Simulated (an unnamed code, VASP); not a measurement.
# NiS in two plane-wave programs, part 2 of 3

Aim: how closely do two programs agree when they are given the same cell, functional and k mesh? The cell is taken from a series of VASP runs on this material, whose earlier steps may have relaxed, scaled or displaced it; both programs get it as it stands.

VASP 6.6.1 and the unnamed code.

So far: The starting structure; VASP: relaxation of cell and atoms, LDA.

## 3. The unnamed code: relaxation of cell and atoms, LDA

Level of this step: the unnamed code beside VASP: Kohn-Sham DFT, plane waves, LDA (unnamed code).

The unnamed code runs on its default PAW (the set named soft_2) files.

The same cell, functional (in two slightly different forms), mesh and smearing now go to the unnamed code, which takes its cutoff from its data sets.

input.yaml reads:

```yaml
crystal:
  lattice:
    - [3.3775748998, 0.0, 0.0]
    - [-1.6887874499, 2.9250656664, 0.0]
    - [0.0, 0.0, 5.0199844317]
  atoms:
    - { symbol: Ni, position: [0.0, 0.0, 0.5], spin: 1.0 }
    - { symbol: Ni, position: [0.0, 0.0, 0.0], spin: -1.0 }
    - { symbol: S, position: [0.6666666667, 0.3333333333, 0.75] }
    - { symbol: S, position: [0.3333333333, 0.6666666667, 0.25] }
hamiltonian:
  xc: lda
  pseudopotentials: { kind: paw }
magnetization:
  spin_polarized: true
kpoints:
  mp_grid: { grid: [8, 8, 4] }
scf:
  occupations: { method: gaussian, width: 0.03 }
relax:
  f_tol: 0.01
  max_steps: 60
  cell: { stress_tol: 0.05 }
output:
  forces: true
  stress: true
  write_density: true
  write_potential: true
  elf: true
  volumetric_format: npy
```

Started as:

```
$ dft run input.yaml --threads 4 --pin off --max-ram 9216MiB --backend cpu --events-out ev --progress --plain --runs-dir out
```

Numbers of over 12 decimals in the logs are rounded to 6 here.

The program printed:

```text
Engine: dft, aarch64-unknown-linux-gnu
Pseudopotentials: kind: paw
Pseudopotential: Ni, paw, valence charge 18, recommended cutoff 420 eV (normal), Ni.paw
Pseudopotential: S, paw, valence charge 6, recommended cutoff 420 eV (normal), S.paw
Functional definition: SPW92
  exchange = slater_x
  correlation = pw_c
Crystal: 4 atoms, lattice volume = 49.596 Å³
Basis set: ecut = 420 eV, 953 PW (Γ)
Bands: 30, of which v1, the nominal top of the filled ones, is band 24 counted from 1 (23 counted from 0)
Symmetry: 12 space group operations
Space group: P-3m1 (ITA 164), of the structure as read, at distance tolerance 3.7e-5 Å
Magnetic group: BNS 194.269 (UNI 1499), of the structure as read, at distance tolerance 3.7e-5 Å
k-points: 35 of 256
Non-local potential: Ni, projectors of the file, l = 0: 3, l = 1: 2, l = 2: 3, l = 3: 1
Non-local potential: S, projectors of the file, l = 0: 2, l = 1: 2, l = 2: 2
PAW form: soft (Blöchl's): semilocal exchange-correlation on the pseudo side does not see the compensation charge
PAW frozen core: Ni, regenerated for the run's functional, and the local potential with it (the file was generated under x = pbe(κ = 0.804, μ = 0.219515), c = pbe(β = 0.066725))
PAW frozen core: S, regenerated for the run's functional, and the local potential with it (the file was generated under x = pbe(κ = 0.804, μ = 0.219515), c = pbe(β = 0.066725))
PAW one-centre angular grid: Ni, 590 points (default); XC on 64 Gauss nodes
PAW one-centre angular grid: S, 110 points (default); XC on 64 Gauss nodes
Initial density: superposition of atomic densities (chi_scale 0.1, normalization cell)
Starting moments: Σ|m| = 2 μB on 2 of 4 sites
Starting magnetic order: altermagnet, g-wave, bulk spin-momentum locking; spin-degenerate planes through Γ normal to [0 0 1], [1 -1 0], [1 2 0], [2 1 0] of the run's lattice
Initial wavefunctions: pseudopotential atomic-orbital guess
Functional: x = slater, c = lda
iter 1 solved again at ethr=8.95e-4 eV; its pass at ethr=3.10e-3 eV (dr2=4.30e-1 eV) is discarded
SCF iter   1: F=—  HF=-13283.480216 eV  |F-HF|=—  |Δ(HF+E_count)|=         —  Δρ=3.17e-2 (↑3.17e-2 ↓3.17e-2)  dr2=4.36e-1  dr2_m=1.52e-1  M=0.000 μB ∫|m|=1.859 μB  β_m=0.30  ethr=8.95e-4  ⟨swp⟩=1.0  Hψ=11037  notcnv=0
Mixer restart at iter 1: flushing history
preconditioner: auto → Kerker (q_TF=auto, 2.713 Å⁻¹)  [metal: Δε(μ)=0.009 eV  Ē_g=8.684 eV  σ=0.030 eV  W_gap=0.16  n_scr=22 (ndim 8)  ℏωp=29.8 eV  f_vac=0.000  D(μ)=2.37/eV (n_scr^D=22)]
spin=Collinear: Kerker preconditioning applied to the charge; magnetization (m = ρ↑ − ρ↓) channel mixes plain (no charge-response kernel on spin).
SCF iter   2: F=—  HF=-13284.344796 eV  |F-HF|=—  |Δ(HF+E_count)|=   8.65e-1  Δρ=2.71e-2 (↑2.71e-2 ↓2.71e-2)  dr2=5.64e-1  dr2_m=1.12e-1  M=-0.000 μB ∫|m|=1.656 μB  β_m=0.48  ethr=8.95e-4  ⟨swp⟩=2.0  Hψ=2480  notcnv=0
preconditioner: auto → Resta (q_TF=auto, 2.713 Å⁻¹)  ε∞=12.5  [insulator: Δε(μ)=0.052 eV  Ē_g=8.793 eV  σ=0.030 eV  W_gap=0.74  n_scr=22 (ndim 8)  ℏωp=29.8 eV  f_vac=0.000  D(μ)=1.74/eV (n_scr^D=22)  ε∞_Penn≈12.5]
spin=Collinear: Resta preconditioning applied to the charge; magnetization (m = ρ↑ − ρ↓) channel mixes plain (no charge-response kernel on spin).
SCF iter   3: F=—  HF=-13285.989156 eV  |F-HF|=—  |Δ(HF+E_count)|=    1.64e0  Δρ=2.47e-2 (↑2.47e-2 ↓2.47e-2)  dr2=4.78e-1  dr2_m=1.67e-1  M=0.000 μB ∫|m|=1.430 μB  β_m=0.33  ethr=8.95e-4  ⟨swp⟩=2.1  Hψ=3186  notcnv=0  defer=4
SCF iter   4: F=—  HF=-13286.618768 eV  |F-HF|=—  |Δ(HF+E_count)|=   6.30e-1  Δρ=2.27e-2 (↑2.27e-2 ↓2.27e-2)  dr2=4.06e-1  dr2_m=1.38e-1  M=0.000 μB ∫|m|=1.240 μB  β_m=0.18  ethr=8.95e-4  ⟨swp⟩=2.0  Hψ=2948  notcnv=0  defer=106
SCF iter   5: F=—  HF=-13286.889784 eV  |F-HF|=—  |Δ(HF+E_count)|=   2.71e-1  Δρ=1.58e-2 (↑1.58e-2 ↓1.58e-2)  dr2=7.42e-2  dr2_m=7.33e-2  M=0.000 μB ∫|m|=1.109 μB  β_m=0.30  ethr=8.45e-4  ⟨swp⟩=2.0  Hψ=3058  notcnv=0  defer=106
SCF iter   6: F=—  HF=-13287.401995 eV  |F-HF|=—  |Δ(HF+E_count)|=         —  Δρ=3.48e-2 (↑3.48e-2 ↓3.47e-2)  dr2=2.62e-2  dr2_m=5.35e-1  M=-0.000 μB ∫|m|=0.270 μB  β_m=0.86  ethr=1.55e-4  ⟨swp⟩=2.9  Hψ=3884  notcnv=0  defer=110
Mixer restart at iter 6: flushing history
SCF iter   7: F=—  HF=-13287.460285 eV  |F-HF|=—  |Δ(HF+E_count)|=   5.83e-2  Δρ=1.69e-2 (↑1.68e-2 ↓1.69e-2)  dr2=1.95e-1  dr2_m=7.24e-2  M=0.000 μB ∫|m|=0.117 μB  β_m=0.93  ethr=5.46e-5  ⟨swp⟩=2.9  Hψ=4153  notcnv=0  defer=110
SCF iter   8: F=—  HF=-13287.616938 eV  |F-HF|=—  |Δ(HF+E_count)|=   1.57e-1  Δρ=2.34e-2 (↑2.34e-2 ↓2.33e-2)  dr2=5.78e-1  dr2_m=7.35e-3  M=-0.001 μB ∫|m|=0.062 μB  β_m=0.71  ethr=5.46e-5  ⟨swp⟩=3.8  Hψ=5377  notcnv=0  defer=108  recentre
SCF iter   9: F=—  HF=-13287.451068 eV  |F-HF|=—  |Δ(HF+E_count)|=   1.66e-1  Δρ=1.52e-3 (↑1.46e-3 ↓1.52e-3)  dr2=3.81e-3  dr2_m=1.81e-4  M=0.000 μB ∫|m|=0.019 μB  β_m=0.74  ethr=5.46e-5  ⟨swp⟩=3.0  Hψ=4934  notcnv=0  defer=106
SCF iter  10: F=—  HF=-13287.450533 eV  |F-HF|=—  |Δ(HF+E_count)|=   5.35e-4  Δρ=1.22e-3 (↑1.22e-3 ↓1.09e-3)  dr2=1.60e-3  dr2_m=2.83e-5  M=-0.000 μB ∫|m|=0.006 μB  β_m=0.87  ethr=7.93e-6  ⟨swp⟩=2.0  Hψ=3228  notcnv=0  defer=104
[...]
SCF iter  14: F=—  HF=-13287.450832 eV  |F-HF|=—  |Δ(HF+E_count)|=   4.39e-7  Δρ=2.27e-5 (↑2.27e-5 ↓1.03e-5)  dr2=4.12e-7  dr2_m=2.07e-8  M=-0.000 μB ∫|m|=0.000 μB  β_m=0.93  ethr=5.92e-9  ⟨swp⟩=2.2  Hψ=3002  notcnv=0  defer=104
SCF iter  15: F=—  HF=-13287.450832 eV  |F-HF|=—  |Δ(HF+E_count)|=   2.53e-8  Δρ=8.86e-6 (↑8.86e-6 ↓7.96e-6)  dr2=1.06e-7  dr2_m=1.14e-10  M=-0.000 μB ∫|m|=0.000 μB  β_m=0.85  ethr=8.59e-10  ⟨swp⟩=1.0  Hψ=2103  notcnv=0  defer=104
SCF iter  16: F=—  HF=-13287.450832 eV  |F-HF|=—  |Δ(HF+E_count)|=   1.42e-8  Δρ=2.39e-6 (↑2.39e-6 ↓1.74e-6)  dr2=6.36e-9  dr2_m=5.20e-11  M=0.000 μB ∫|m|=0.000 μB  β_m=0.93  ethr=2.21e-10  ⟨swp⟩=2.1  Hψ=2600  notcnv=0  defer=104
SCF iter  17: F=-13287.450832 eV  HF=-13287.450832 eV  |F-HF|=8.66e-9  |Δ(HF+E_count)|=   1.12e-9  Δρ=2.41e-6 (↑2.41e-6 ↓2.12e-6)  dr2=8.70e-9  dr2_m=9.48e-12  M=-0.000 μB ∫|m|=0.000 μB  ethr=1.33e-11  ⟨swp⟩=5.0  Hψ=10945  notcnv=0
WARN: the starting moments were not kept: the SCF closed with an absolute magnetisation of 7.8e-6 μB, where they sum to 2 μB in size (2 sites). That is at most 0.1 of that sum. Measured as dr2_m measures the in/out step, that magnetisation stands 6.8e-11 eV from none, at or under the dr2_threshold of 1.0e-7 eV: it is no larger than a step whose dr2_m would equal this threshold. The system may hold no moment; this SCF [...]
SCF 1 converged in 17 iterations: F = -13287.450832 eV  dr2 = 8.70e-9
  greatest PAW one-centre occupation: 1.002 electrons in one spin orbital (limit 2), on the Ni atom at site 1 (counted from 0), in its partial waves of l = 1
relax step   1: F+E_penalty+E_count = -13287.45083183 eV  Δ(F+E_penalty+E_count) = +0.000e0 eV  max|allowed force component| = 3.010e-5 eV/Å  Δτ_max = 0.0000 Å  P = -0.079 GPa  Ω = 49.596 Å³  (17 SCF iters, dr2 threshold 1.00e-7 eV, accepted)
[...]
relax step   2: F+E_penalty+E_count = -13287.45084838 eV  Δ(F+E_penalty+E_count) = -1.656e-5 eV  max|allowed force component| = 1.200e-5 eV/Å  Δτ_max = 0.0000 Å  P = -0.041 GPa  Ω = 49.585 Å³  energy of the carried Pulay correction = +4.232e-6 eV  (7 SCF iters, dr2 threshold 6.62e-8 eV, accepted)
[...]
relax step   3: F+E_penalty+E_count = -13287.45085736 eV  Δ(F+E_penalty+E_count) = -8.980e-6 eV  max|allowed force component| = 1.093e-5 eV/Å  Δτ_max = 0.0000 Å  P = -0.000 GPa  Ω = 49.573 Å³  energy of the carried Pulay correction = +8.727e-6 eV  (7 SCF iters, dr2 threshold 1.76e-8 eV, accepted)
[...]
relax step   4: F+E_penalty+E_count = -13287.45084919 eV  Δ(F+E_penalty+E_count) = +8.171e-6 eV  max|allowed force component| = 1.195e-5 eV/Å  Δτ_max = 0.0000 Å  P = -0.001 GPa  Ω = 49.573 Å³  stress off target by 7.01e-4 GPa  SCF on the basis re-selected at this cell (its energy is not comparable with the rows above)  (6 SCF iters)
basis re-selected at this cell: Δ(F+E_penalty+E_count) = +8.171e-6 eV, ΔP = -0.000 GPa vs the last step (what re-selecting the basis moved, of the pressure what is left beyond the Pulay correction that the steps carried, after the strain that the cell walked since its last selection, with what the two solves' SCF thresholds leave and, on support functions, any second-order correction that the steps lacked; it is no m [...]
SCF converged after 6 iterations
Magnetization: 0.0000 μB (24.0000 up, 24.0000 down)
Absolute magnetization: 0.0000 μB (∫|ρ↑−ρ↓|, with the PAW one-centre terms)
Spin contamination: 0.0000 ħ² per cell (⟨S²⟩ above its minimum at these occupations)
Per-site moments (μB) at R_I (Å): [(1.839929534817011e-7, 0.956472), (-1.8084762206008866e-7, 0.956473), (4.142525280827849e-10, 0.956472), (4.1425258470880257e-10, 0.956472)]
Free energy (F): -13287.450849 eV
Harris-Foulkes:  -13287.450849 eV  (|F-HF|=2.36e-11)
Internal energy: -13287.449236 eV  (E = F + TS)
E sigma→0 (E₀):  -13287.450043 eV
Entropy (-TS):   -0.001613 eV (-0.403 meV/atom)
Fermi energy:    14.490794 eV
--- Per-component energies (eV) ---
  E_band       = -633.468127
  E_kinetic    = 788.826327
  E_local      = -8764.641158  (includes V_loc(G=0)·N_el)
  E_nonlocal   = 1346.588539
  E_hartree    = 3734.499638
  E_xc         = -364.349063
  E_vxc        = -398.012348  (∫ρ·V_xc dr)
  E_paw        = -4271.165844  (= ΣΔE_a)
  E_vpaw       = -1075.230192  (= ΣTr[D̂ρ^β])
  E_aug_tail   = 0.000887  (compensation charges beyond the density's cutoff)
  E_ewald      = -5758.383199
  E_core_change = 1.174636  (= ΣΔE_core)
  E_smearing   = -0.001613  (= −TS)
  E_closure    = -0.000000  (closes the sum)
  Σ components = -13287.450849   (vs F -13287.450849, Δ=0.00e0)
--- Forces (eV/Å), atoms counted from 1 ---
  atom   1  Ni    -0.00000000     0.00000000     0.00000000
  atom   2  Ni    -0.00000000     0.00000000     0.00000000
  atom   3  S     -0.00000000     0.00000000     0.00001195
  atom   4  S     -0.00000000    -0.00000000    -0.00001195
  max |Σ_I F_I| component: 3.70e-17 eV/Å
--- Stress (GPa, compression-positive) ---
       -0.000407       0.000000      -0.000000
       -0.000000      -0.000407       0.000000
       -0.000000       0.000000      -0.000701
  P = ⅓ Tr σ = -0.0005 GPa (-0.005 kbar)
--- Band table (eV; the first three rows and the last of 70) ---
  k-point 0 ↑: bands = [... 20 lower, 12.8559, 12.8559, 13.8563, 14.2058, 16.1326, 16.1326, 17.6575, 19.4940, ... 2 higher]
  k-point 1 ↑: bands = [... 20 lower, 12.9501, 13.6485, 13.8714, 13.8714, 15.8837, 15.8837, 18.3679, 20.2504, ... 2 higher]
  k-point 2 ↑: bands = [... 20 lower, 12.7625, 12.7625, 15.0976, 15.0976, 15.0976, 15.0976, 19.8353, 19.8353, ... 2 higher]
  k-point 34 ↓: bands = [... 20 lower, 12.7411, 12.7411, 13.1850, 13.1850, 15.9301, 15.9301, 19.8725, 19.8725, ... 2 higher]
--- Relaxed structure (3 steps of the walk, 3 accepted, 1 SCFs on fresh bases) ---
  F+E_penalty+E_count = -13287.45084919 eV   max|allowed force component| = 1.195e-5 eV/Å   (the final SCF, on the basis selected at the relaxed cell)
  cell:  # Å, volume = 49.5734 Å³
    - [3.378059, 0.0, -1.4742582836320124e-19]
    - [-1.689029, 2.925485, 0]
    - [-2.191144194193944e-19, 0, 5.016305]
  atoms:
    - { symbol: Ni, position: [0, 0, 0.5] }
    - { symbol: Ni, position: [0, 0, 0] }
    - { symbol: S, position: [0.666667, 0.333333, 0.750000] }
    - { symbol: S, position: [0.333333, 0.666667, 0.250000] }
```

It took 7.9 s on 4 threads of Arm Neoverse V1, shared host; peak memory 0.42 GiB; 29 s of CPU time.

## 4. Side by side

Known differences besides the potentials themselves: the two LDA forms differ slightly; both relaxations stop at a tolerance, which leaves soft axes loose, and VASP keeps its plane-wave basis; the data sets hold 48 valence electrons in the unnamed code (default PAW (the set named soft_2) files) and 32 in VASP; the cutoff is 420 eV in the unnamed code and 450 eV in VASP; VASP's log shows a relativistic correction to its local exchange, the unnamed code's none; the unnamed code adds a Pulay correction to the stress that steers its cell, VASP none. Total energies have different zeros and are not compared.

Both answers:

```
                                         quantity  unnamed  VASP  difference
                                      volume (Å³)   49.57  49.60     -0.04 %
edge a after relaxation, in the typed setting (Å)   3.378  3.378     +0.01 %
edge c after relaxation, in the typed setting (Å)   5.016  5.020     -0.07 %
```

The walks stopped with 0.00 GPa left in the unnamed code and 0.02 GPa in VASP; each walk ends within a tolerance, so the volume difference is uncertain by about these residues over the bulk modulus, most in soft cells.

(Continued in part 3 of 3.)

[Lines on the potential files, build, host, timing and source positions are cut from VASP's logs without a mark.]

[Logs are printed without paths, hosts, clocks, repeated set-up lines and the standing remarks that a program may print on its own settings, such as how far it seeks lower states.]

[Hosts, paths, dates, database ids (printed as entryN), source tags and the programs' standing remarks are cut or masked in the printed files.]
